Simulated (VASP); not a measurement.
# Cr2HgS4: magnetic orders

Is Cr2HgS4 a ferromagnet or an antiferromagnet at this level? The start is a computed cell from the Materials Project.

Calculated with VASP 6.6.1; PBE, DFT+U (Cr d 3.5 eV), spin-polarised, from parallel moments; plane waves and PAW (Cr_pv, Hg, S), in the first sound run; inputs show where later runs differ.

### 1. Starting point

Symmetry: Fd-3m, No. 227, cubic system. The conventional cell has a = 10.300 Å, b = 10.300 Å, c = 10.300 Å, α = 90.00°, β = 90.00°, γ = 90.00°. Nearest to Cr lie 6 S at 2.42 Å. Hg has 4 S at 2.51 Å nearest. Nearest to S lie 3 Cr at 2.42 Å and 1 Hg at 2.51 Å. Farther neighbours and most contacts between anions are not listed.

Structure file:

```cif
data_structure
_symmetry_space_group_name_H-M 'Fd-3m:1'
_symmetry_Int_Tables_number 227
_cell_length_a 10.3005
_cell_length_b 10.3005
_cell_length_c 10.3005
_cell_angle_alpha 90.000
_cell_angle_beta 90.000
_cell_angle_gamma 90.000
_cell_volume 1092.88
loop_
_atom_site_label
_atom_site_type_symbol
_atom_site_symmetry_multiplicity
_atom_site_Wyckoff_symbol
_atom_site_fract_x
_atom_site_fract_y
_atom_site_fract_z
_atom_site_occupancy
Cr1 Cr 16 d 0.12500 0.62500 0.12500 1
Hg1 Hg 8 a 0.50000 0.00000 0.50000 1
S1 S 32 e 0.10907 0.39093 0.10907 1
```

### 2. Magnetic order, start order ferro

Each run starts from other signs of the moments at the same geometry and cutoff; gentle mixing helps it keep them. Any wave vector in a name is a fraction of the reciprocal vectors of the first cell as typed.

Input file INCAR:

```
SYSTEM = Cr2HgS4
PREC = Normal
ENCUT = 350
EDIFF = 1E-06
NELM = 150
ISMEAR = -1
SIGMA = 0.1
LREAL = .FALSE.
ALGO = Normal
GGA = PE
NBANDS = 77
ISPIN = 2
MAGMOM = 3 3 3 3 0 0 0 0 0 0 0 0 0 0
LDAU = .TRUE.
LDAUTYPE = 2
LDAUL = 2 -1 -1
LDAUU = 3.5 0 0
LDAUJ = 0 0 0
LDAUPRINT = 1
LASPH = .TRUE.
LMAXMIX = 4
LORBIT = 11
LWAVE = .FALSE.
LCHARG = .TRUE.
KPAR = 4
AMIX = 0.2
BMIX = 1E-04
AMIX_MAG = 0.8
BMIX_MAG = 1E-04
```

Input file POSCAR:

```
Cr2HgS4
1.0
    0.0000000000      5.1502455600      5.1502455600
    5.1502455600      0.0000000000      5.1502455600
    5.1502455600      5.1502455600      0.0000000000
Cr Hg S
4 2 8
Direct
    0.1250000000      0.1250000000      0.1250000000
    0.6250000000      0.1250000000      0.1250000000
    0.1250000000      0.1250000000      0.6250000000
    0.1250000000      0.6250000000      0.1250000000
    0.5000000000      0.5000000000      0.5000000000
    0.7500000000      0.7500000000      0.7500000000
    0.8909255100      0.3272234700      0.8909255100
    0.3590744900      0.3590744900      0.9227765300
    0.3590744900      0.3590744900      0.3590744900
    0.9227765300      0.3590744900      0.3590744900
    0.8909255100      0.8909255100      0.8909255100
    0.3272234700      0.8909255100      0.8909255100
    0.3590744900      0.9227765300      0.3590744900
    0.8909255100      0.8909255100      0.3272234700
```

Input file KPOINTS:

```
Automatic mesh
0
Gamma
6 6 6
0 0 0
```

Potentials, in the order of the species: Cr_pv, Hg and S (PBE family, release 64).

The run is started by

```
$ mpirun -np 4 vasp_std
```

Log:

```text
[banner, memory and clock lines left out]
running    4 mpi-ranks, on    1 nodes
 distrk:  each k-point on    1 cores,    4 groups
 distr:  one band on    1 cores,    1 groups

 POSCAR found type information on POSCAR CrHgS
 POSCAR found :  3 types and      14 ions
 LDA part: xc-table for (Slater+PW92), standard interpolation
 POSCAR, INCAR and KPOINTS ok, starting setup
 FFT: planning ... GRIDC
 FFT: planning ... GRID_SOFT
 FFT: planning ... GRID
 WAVECAR not read
 entering main loop
       N       E                     dE             d eps       ncg     rms          rms(c)
DAV:   1     0.101638203979E+04    0.10164E+04   -0.49841E+04  5616   0.114E+03
DAV:   2     0.277147826831E+02   -0.98867E+03   -0.93691E+03  5328   0.354E+02
DAV:   3    -0.714583549701E+02   -0.99173E+02   -0.96818E+02  6088   0.110E+02
DAV:   4    -0.748101268694E+02   -0.33518E+01   -0.33270E+01  5947   0.198E+01
DAV:   5    -0.748927450795E+02   -0.82618E-01   -0.82568E-01  6406   0.324E+00    0.319E+01
DAV:   6    -0.703621689103E+02    0.45306E+01   -0.33441E+01  6530   0.303E+01    0.211E+01
DAV:   7    -0.707143012936E+02   -0.35213E+00   -0.48779E+00  5899   0.116E+01    0.180E+01
DAV:   8    -0.708327801871E+02   -0.11848E+00   -0.19587E+00  5830   0.590E+00    0.130E+01
DAV:   9    -0.709264818980E+02   -0.93702E-01   -0.49644E-01  5679   0.398E+00    0.376E+00
DAV:  10    -0.709404980987E+02   -0.14016E-01   -0.33174E-02  5968   0.110E+00    0.139E+00
DAV:  11    -0.709430362396E+02   -0.25381E-02   -0.96808E-03  5886   0.556E-01    0.687E-01
DAV:  12    -0.709435190813E+02   -0.48284E-03   -0.49611E-03  5747   0.272E-01    0.330E-01
DAV:  13    -0.709439321259E+02   -0.41304E-03   -0.13165E-03  5792   0.158E-01    0.194E-01
DAV:  14    -0.709440201736E+02   -0.88048E-04   -0.20463E-04  6315   0.782E-02    0.125E-01
DAV:  15    -0.709440591864E+02   -0.39013E-04   -0.92276E-05  5787   0.370E-02    0.435E-02
DAV:  16    -0.709440710326E+02   -0.11846E-04   -0.23447E-05  5912   0.207E-02    0.143E-02
DAV:  17    -0.709440722357E+02   -0.12031E-05   -0.33415E-06  4723   0.939E-03    0.921E-03
DAV:  18    -0.709440721626E+02    0.73102E-07   -0.74610E-07  3003   0.427E-03
   1 F= -.70944072E+02 E0= -.70942473E+02  d E =-.319900E-02  mag=    11.9946
```

Elapsed: 1.7 min, on 4 MPI ranks of Intel Xeon 6975P-C (Granite Rapids), shared host; peak memory 1.7 GiB; 6.7 min of CPU time.

The logs omit lines about the potential files and the build; timing stands in the text.

OUTCAR, selected parts (step 2):

```text
ion  position               nearest neighbor table
   1  0.125  0.125  0.125-   7 2.42   8 2.42  10 2.42  12 2.42  13 2.42  14 2.42
   2  0.625  0.125  0.125-   9 2.42  11 2.42   7 2.42   8 2.42  13 2.42  14 2.42
   3  0.125  0.125  0.625-   9 2.42  11 2.42  10 2.42   7 2.42  12 2.42  13 2.42
   4  0.125  0.625  0.125-   9 2.42  11 2.42  10 2.42   8 2.42  12 2.42  14 2.42
   5  0.500  0.500  0.500-   8 2.51  10 2.51  13 2.51   9 2.51
   6  0.750  0.750  0.750-   7 2.51  12 2.51  14 2.51  11 2.51
   7  0.891  0.327  0.891-   1 2.42   2 2.42   3 2.42   6 2.51
   8  0.359  0.359  0.923-   1 2.42   2 2.42   4 2.42   5 2.51
   9  0.359  0.359  0.359-   2 2.42   3 2.42   4 2.42   5 2.51
  10  0.923  0.359  0.359-   1 2.42   3 2.42   4 2.42   5 2.51
  11  0.891  0.891  0.891-   2 2.42   3 2.42   4 2.42   6 2.51
  12  0.327  0.891  0.891-   1 2.42   3 2.42   4 2.42   6 2.51
  13  0.359  0.923  0.359-   1 2.42   2 2.42   3 2.42   5 2.51
  14  0.891  0.891  0.327-   1 2.42   2 2.42   4 2.42   6 2.51

  LATTYP: Found a face centered cubic cell.
 ALAT       =    10.3004911200

 Subroutine GETGRP returns: Found 48 space group operations
 (whereof 24 operations were pure point group operations)

The static configuration has the point symmetry T_d .
 The point group associated with its full space group is O_h .

 Found     16 irreducible k-points:

   k-points           NKPTS =     16   k-points in BZ     NKDIM =     16   number of bands    NBANDS=     77

   dimension x,y,z NGX =    36 NGY =   36 NGZ =   36
   dimension x,y,z NGXF=    72 NGYF=   72 NGZF=   72

   ENCUT  =  350.0 eV  25.72 Ry    5.07 a.u.  11.11 11.11 11.11*2*pi/ulx,y,z

   NELECT =     120.0000    total number of electrons

 k-points in reciprocal lattice and weights: Automatic mesh
   0.00000000  0.00000000  0.00000000       0.005
   0.16666667  0.00000000  0.00000000       0.037
   0.33333333  0.00000000  0.00000000       0.037
   0.50000000  0.00000000  0.00000000       0.019
   0.16666667  0.16666667  0.00000000       0.028
   0.33333333  0.16666667  0.00000000       0.111
   0.50000000  0.16666667  0.00000000       0.111
  -0.33333333  0.16666667  0.00000000       0.111
  -0.16666667  0.16666667  0.00000000       0.056
[...]
-0.33333333  0.33333333  0.16666667       0.111
  -0.33333333  0.50000000  0.16666667       0.056

atom =   1  type =  1  l = 2

 onsite density matrix

spin component  1

  0.9116 -0.0045  0.0014 -0.0045  0.0000
 -0.0045  0.9116 -0.0007 -0.0045  0.0012
  0.0014 -0.0007  0.4042 -0.0007 -0.0000
 -0.0045 -0.0045 -0.0007  0.9116 -0.0012
  0.0000  0.0012 -0.0000 -0.0012  0.4042

spin component  2

  0.0300  0.0016 -0.0063  0.0016  0.0000
  0.0016  0.0300  0.0031  0.0016 -0.0055
 -0.0063  0.0031  0.1951  0.0031  0.0000
  0.0016  0.0016  0.0031  0.0300  0.0055
  0.0000 -0.0055  0.0000  0.0055  0.1951

 occupancies and eigenvectors

  o =  0.0281  v =  0.0000  0.0000  0.0000  0.0000  0.0000 -0.3577  0.8137 -0.0202 -0.4559  0.0414      0.0000  0.0000  0.0000  0.0000  0.0000  0.0000  0.0000  0.0000  0.0000  0.0000
  o =  0.0281  v =  0.0000  0.0000  0.0000  0.0000  0.0000 -0.7330  0.0567 -0.0414  0.6763 -0.0202      0.0000  0.0000  0.0000  0.0000  0.0000  0.0000  0.0000  0.0000  0.0000  0.0000
  o =  0.0333  v =  0.0000  0.0000  0.0000  0.0000  0.0000 -0.5774 -0.5774 -0.0000 -0.5774  0.0000      0.0000  0.0000  0.0000  0.0000  0.0000  0.0000  0.0000  0.0000  0.0000  0.0000
  o =  0.1955  v =  0.0000  0.0000  0.0000  0.0000  0.0000 -0.0154  0.0374  0.4075 -0.0221 -0.9120      0.0000  0.0000  0.0000  0.0000  0.0000  0.0000  0.0000  0.0000  0.0000  0.0000
  o =  0.1955  v =  0.0000  0.0000  0.0000  0.0000  0.0000  0.0344 -0.0039 -0.9120 -0.0305 -0.4075      0.0000  0.0000  0.0000  0.0000  0.0000  0.0000  0.0000  0.0000  0.0000  0.0000
  o =  0.4042  v =  0.0026 -0.0010 -0.9875 -0.0017 -0.1576  0.0000  0.0000  0.0000  0.0000  0.0000      0.0000  0.0000  0.0000  0.0000  0.0000  0.0000  0.0000  0.0000  0.0000  0.0000
  o =  0.4042  v =  0.0004 -0.0025 -0.1576  0.0021  0.9875  0.0000  0.0000  0.0000  0.0000  0.0000      0.0000  0.0000  0.0000  0.0000  0.0000  0.0000  0.0000  0.0000  0.0000  0.0000
  o =  0.9027  v =  0.5774  0.5774  0.0000  0.5774  0.0000  0.0000  0.0000  0.0000  0.0000  0.0000      0.0000  0.0000  0.0000  0.0000  0.0000  0.0000  0.0000  0.0000  0.0000  0.0000
  o =  0.9161  v = -0.8143  0.3553 -0.0033  0.4590 -0.0002  0.0000  0.0000  0.0000  0.0000  0.0000      0.0000  0.0000  0.0000  0.0000  0.0000  0.0000  0.0000  0.0000  0.0000  0.0000
  o =  0.9161  v = -0.0598  0.7351 -0.0002 -0.6753  0.0033  0.0000  0.0000  0.0000  0.0000  0.0000      0.0000  0.0000  0.0000  0.0000  0.0000  0.0000  0.0000  0.0000  0.0000  0.0000

atom =   2  type =  1  l = 2

 onsite density matrix

spin component  1

  0.9116  0.0045 -0.0014 -0.0045  0.0000
  0.0045  0.9116 -0.0007  0.0045  0.0012
 -0.0014 -0.0007  0.4042  0.0007 -0.0000
 -0.0045  0.0045  0.0007  0.9116  0.0012
  0.0000  0.0012 -0.0000  0.0012  0.4042

spin component  2

  0.0300 -0.0016  0.0063  0.0016 -0.0000
 -0.0016  0.0300  0.0031 -0.0016 -0.0055
  0.0063  0.0031  0.1951 -0.0031  0.0000
  0.0016 -0.0016 -0.0031  0.0300 -0.0055
 -0.0000 -0.0055  0.0000 -0.0055  0.1951

 occupancies and eigenvectors

  o =  0.0281  v =  0.0000  0.0000  0.0000  0.0000  0.0000  0.7475  0.6563 -0.0423 -0.0913  0.0184      0.0000  0.0000  0.0000  0.0000  0.0000  0.0000  0.0000  0.0000  0.0000  0.0000
  o =  0.0281  v =  0.0000  0.0000  0.0000  0.0000  0.0000  0.3262 -0.4843 -0.0184 -0.8105 -0.0423      0.0000  0.0000  0.0000  0.0000  0.0000  0.0000  0.0000  0.0000  0.0000  0.0000
  o =  0.0333  v =  0.0000  0.0000  0.0000  0.0000  0.0000  0.5774 -0.5774  0.0000  0.5774  0.0000      0.0000  0.0000  0.0000  0.0000  0.0000  0.0000  0.0000  0.0000  0.0000  0.0000
  o =  0.1955  v =  0.0000  0.0000  0.0000  0.0000  0.0000 -0.0354 -0.0289 -0.9381  0.0065  0.3432      0.0000  0.0000  0.0000  0.0000  0.0000  0.0000  0.0000  0.0000  0.0000  0.0000
  o =  0.1955  v =  0.0000  0.0000  0.0000  0.0000  0.0000  0.0129 -0.0241  0.3432 -0.0371  0.9381      0.0000  0.0000  0.0000  0.0000  0.0000  0.0000  0.0000  0.0000  0.0000  0.0000
  o =  0.4042  v = -0.0025 -0.0006 -0.9550  0.0020 -0.2966  0.0000  0.0000  0.0000  0.0000  0.0000      0.0000  0.0000  0.0000  0.0000  0.0000  0.0000  0.0000  0.0000  0.0000  0.0000
  o =  0.4042  v =  0.0008  0.0026  0.2966  0.0018 -0.9550  0.0000  0.0000  0.0000  0.0000  0.0000      0.0000  0.0000  0.0000  0.0000  0.0000  0.0000  0.0000  0.0000  0.0000  0.0000
  o =  0.9027  v =  0.5774 -0.5774  0.0000  0.5774 -0.0000  0.0000  0.0000  0.0000  0.0000  0.0000      0.0000  0.0000  0.0000  0.0000  0.0000  0.0000  0.0000  0.0000  0.0000  0.0000
[...]
o =  0.1955  v =  0.0000  0.0000  0.0000  0.0000  0.0000 -0.0040  0.0344 -0.1064  0.0304  0.9933      0.0000  0.0000  0.0000  0.0000  0.0000  0.0000  0.0000  0.0000  0.0000  0.0000
  o =  0.4042  v = -0.0027  0.0013 -1.0000 -0.0014 -0.0074  0.0000  0.0000  0.0000  0.0000  0.0000      0.0000  0.0000  0.0000  0.0000  0.0000  0.0000  0.0000  0.0000  0.0000  0.0000
  o =  0.4042  v = -0.0000  0.0023 -0.0074  0.0023  1.0000  0.0000  0.0000  0.0000  0.0000  0.0000      0.0000  0.0000  0.0000  0.0000  0.0000  0.0000  0.0000  0.0000  0.0000  0.0000
  o =  0.9027  v =  0.5774  0.5774  0.0000 -0.5774  0.0000  0.0000  0.0000  0.0000  0.0000  0.0000      0.0000  0.0000  0.0000  0.0000  0.0000  0.0000  0.0000  0.0000  0.0000  0.0000
  o =  0.9161  v = -0.2104  0.7884  0.0008  0.5780 -0.0032  0.0000  0.0000  0.0000  0.0000  0.0000      0.0000  0.0000  0.0000  0.0000  0.0000  0.0000  0.0000  0.0000  0.0000  0.0000
  o =  0.9161  v = -0.7889  0.2123  0.0032 -0.5767  0.0008  0.0000  0.0000  0.0000  0.0000  0.0000      0.0000  0.0000  0.0000  0.0000  0.0000  0.0000  0.0000  0.0000  0.0000  0.0000

 average (electrostatic) potential at core
       1 -71.8777       2 -71.8778       3 -71.8778       4 -71.8778       5 -38.4189
       6 -38.4189       7 -86.5673       8 -86.5673       9 -86.5673      10 -86.5673
      11 -86.5673      12 -86.5673      13 -86.5673      14 -86.5673

 E-fermi :   4.8739

 spin component 1
 k-point     1 :       0.0000    0.0000    0.0000
  band No.  band energies     occupation
    ...
     62       2.9437      1.00000
     63       2.9439      1.00000
     64       4.4692      0.98282
     65       4.4692      0.98282
     66       4.4692      0.98282
     67       6.0847      0.00001
     68       6.6188      0.00000
     69       6.8147      0.00000
     70       6.8147      0.00000
     71       6.8150      0.00000
    ...

 k-point     2 :       0.1667    0.0000    0.0000
  band No.  band energies     occupation
    ...
     62       3.0369      1.00000
     63       3.0370      1.00000
     64       4.0290      0.99979
     65       4.4363      0.98758
     66       4.4363      0.98757
     67       5.8956      0.00004
     68       6.7052      0.00000
     69       6.7052      0.00000
     70       6.7778      0.00000
     71       6.7781      0.00000
    ...

 k-point     3 :       0.3333    0.0000    0.0000
  band No.  band energies     occupation
    ...
     62       3.3713      1.00000
     63       3.3713      1.00000
     64       3.3880      1.00000
     65       4.2722      0.99757
     66       4.2722      0.99757
     67       5.7459      0.00016
     68       6.3968      0.00000
     69       6.3969      0.00000
     70       6.5460      0.00000
     71       6.5463      0.00000
    ...

 k-point     4 :       0.5000    0.0000    0.0000
  band No.  band energies     occupation
    ...
     62       3.1430      1.00000
     63       3.7496      0.99999
     64       3.7496      0.99999
     65       3.9899      0.99986
     66       3.9899      0.99986
     67       5.7029      0.00025
     68       6.2857      0.00000
     69       6.2858      0.00000
     70       6.4209      0.00000
     71       6.4212      0.00000
    ...

 k-point     5 :       0.1667    0.1667    0.0000
  band No.  band energies     occupation
    ...
     62       2.9766      1.00000
     63       2.9766      1.00000
     64       3.9496      0.99990
     65       4.3910      0.99206
     66       4.3910      0.99206
     67       5.7996      0.00010
     68       6.6061      0.00000
     69       6.6463      0.00000
     70       6.6463      0.00000
     71       6.8301      0.00000
    ...

 k-point     6 :       0.3333    0.1667    0.0000
  band No.  band energies     occupation
    ...
     62       3.1640      1.00000
     63       3.2421      1.00000
     64       3.4112      1.00000
     65       4.2578      0.99789
     66       4.2759      0.99748
     67       5.6770      0.00033
     68       6.2508      0.00000
     69       6.3790      0.00000
     70       6.5003      0.00000
     71       6.6524      0.00000
    ...

  Total        5.8845154      5.8845154      5.8845154      0.0000000      0.0000000      0.0000000
  in kB       34.5070222     34.5070222     34.5070222      0.0000000      0.0000000      0.0000000
  external PRESSURE =      34.5070222 kB  Pullay stress =       0.0000000 kB

  energy-cutoff  :      350.00
  volume of cell :      273.22
      direct lattice vectors                 reciprocal lattice vectors
     0.000000000  5.150245560  5.150245560    -0.097082750  0.097082750  0.097082750
     5.150245560  0.000000000  5.150245560     0.097082750 -0.097082750  0.097082750
     5.150245560  5.150245560  0.000000000     0.097082750  0.097082750 -0.097082750

 POSITION                                       TOTAL-FORCE (eV/Angst)
 -----------------------------------------------------------------------------------
      1.28756      1.28756      1.28756        -0.000000     -0.000000     -0.000000
      1.28756      3.86268      3.86268        -0.000000     -0.000000     -0.000000
      3.86268      3.86268      1.28756        -0.000000     -0.000000     -0.000000
      3.86268      1.28756      3.86268        -0.000000     -0.000000     -0.000000
      5.15025      5.15025      5.15025        -0.000000     -0.000000     -0.000000
      7.72537      7.72537      7.72537        -0.000000     -0.000000     -0.000000
      6.27377      9.17697      6.27377         0.099044     -0.099044      0.099044
      6.60185      6.60185      3.69864        -0.099044     -0.099044      0.099044
      3.69864      3.69864      3.69864         0.099044      0.099044      0.099044
      3.69864      6.60185      6.60185         0.099044     -0.099044     -0.099044
      9.17697      9.17697      9.17697        -0.099044     -0.099044     -0.099044
      9.17697      6.27377      6.27377        -0.099044      0.099044      0.099044
      6.60185      3.69864      6.60185        -0.099044      0.099044     -0.099044
      6.27377      6.27377      9.17697         0.099044      0.099044     -0.099044
 -----------------------------------------------------------------------------------
    total drift:                                0.000000     -0.000000      0.000000

  FREE ENERGIE OF THE ION-ELECTRON SYSTEM (eV)
  ---------------------------------------------------
  free  energy   TOTEN  =       -70.9440721626 eV

  energy  without entropy=      -70.9408731654  energy(sigma->0) =      -70.94247266

 total charge
# of ion       s       p       d       tot
------------------------------------------
    1        0.285   6.281   3.999  10.565
    2        0.285   6.281   3.999  10.565
    3        0.285   6.281   3.999  10.565
    4        0.285   6.281   3.999  10.565
    5        0.680   0.441   9.388  10.508
    6        0.680   0.441   9.388  10.508
    7        1.329   2.414   0.000   3.743
    8        1.329   2.414   0.000   3.743
    9        1.329   2.414   0.000   3.743
   10        1.329   2.414   0.000   3.743
   11        1.329   2.414   0.000   3.743
   12        1.329   2.414   0.000   3.743
   13        1.329   2.414   0.000   3.743
   14        1.329   2.414   0.000   3.743
--------------------------------------------------
tot         13.135  45.318  34.772  93.225

 magnetization (x)
# of ion       s       p       d       tot
------------------------------------------
    1        0.044   0.043   3.055   3.141
    2        0.044   0.043   3.055   3.141
    3        0.044   0.043   3.055   3.141
    4        0.044   0.043   3.055   3.141
    5        0.009   0.012  -0.012   0.008
    6        0.009   0.012  -0.012   0.008
    7       -0.009  -0.115   0.000  -0.124
    8       -0.009  -0.115   0.000  -0.124
    9       -0.009  -0.115   0.000  -0.124
   10       -0.009  -0.115   0.000  -0.124
   11       -0.009  -0.115   0.000  -0.124
   12       -0.009  -0.115   0.000  -0.124
   13       -0.009  -0.115   0.000  -0.124
   14       -0.009  -0.115   0.000  -0.124
--------------------------------------------------
tot          0.123  -0.726  12.194  11.591

[... 6 further parts left out ...]
```

The magnetic state follows from one typed start and may not be the lowest. The gap is read on the k-mesh alone, so it is an upper bound where the band edges lie off the mesh.

Numbers from this step:

```
electronic cycles                                 : 18
electrons                                         : 120
free energy (TOTEN)                               : -70.9441 eV
energy at zero smearing                           : -70.9425 eV
Fermi energy                                      : 4.874 eV
moment of the cell, from the last line of the log : 11.99 μB
metallic                                          : no
gap on the k-mesh                                 : 0.3589 eV
least direct gap on the k-mesh                    : 0.3589 eV
```

Spin moment in the PAW sphere by atom:

```
atom  spin moment in the PAW sphere (μB)
 Cr1                                3.14
 Cr2                                3.14
 Cr3                                3.14
 Cr4                                3.14
 Hg5                                0.01
 Hg6                                0.01
  S7                               -0.12
  S8                               -0.12
  S9                               -0.12
 S10                               -0.12
 S11                               -0.12
 S12                               -0.12
 S13                               -0.12
 S14                               -0.12
```

[end of part 1 of 3]

[Lines on the potential files, build, host, timing and source positions are cut from VASP's logs without a mark.]

[Logs are printed without paths, hosts, clocks, repeated set-up lines and the standing remarks that a program may print on its own settings, such as how far it seeks lower states.]

[Hosts, paths, dates, database ids (printed as entryN), source tags and the programs' standing remarks are cut or masked in the printed files.]

[Runs that stopped without an error message from VASP are left out.]

[In band tables of VASP the shares of atoms and orbitals are scaled to a sum of 1 inside the atoms' spheres.]
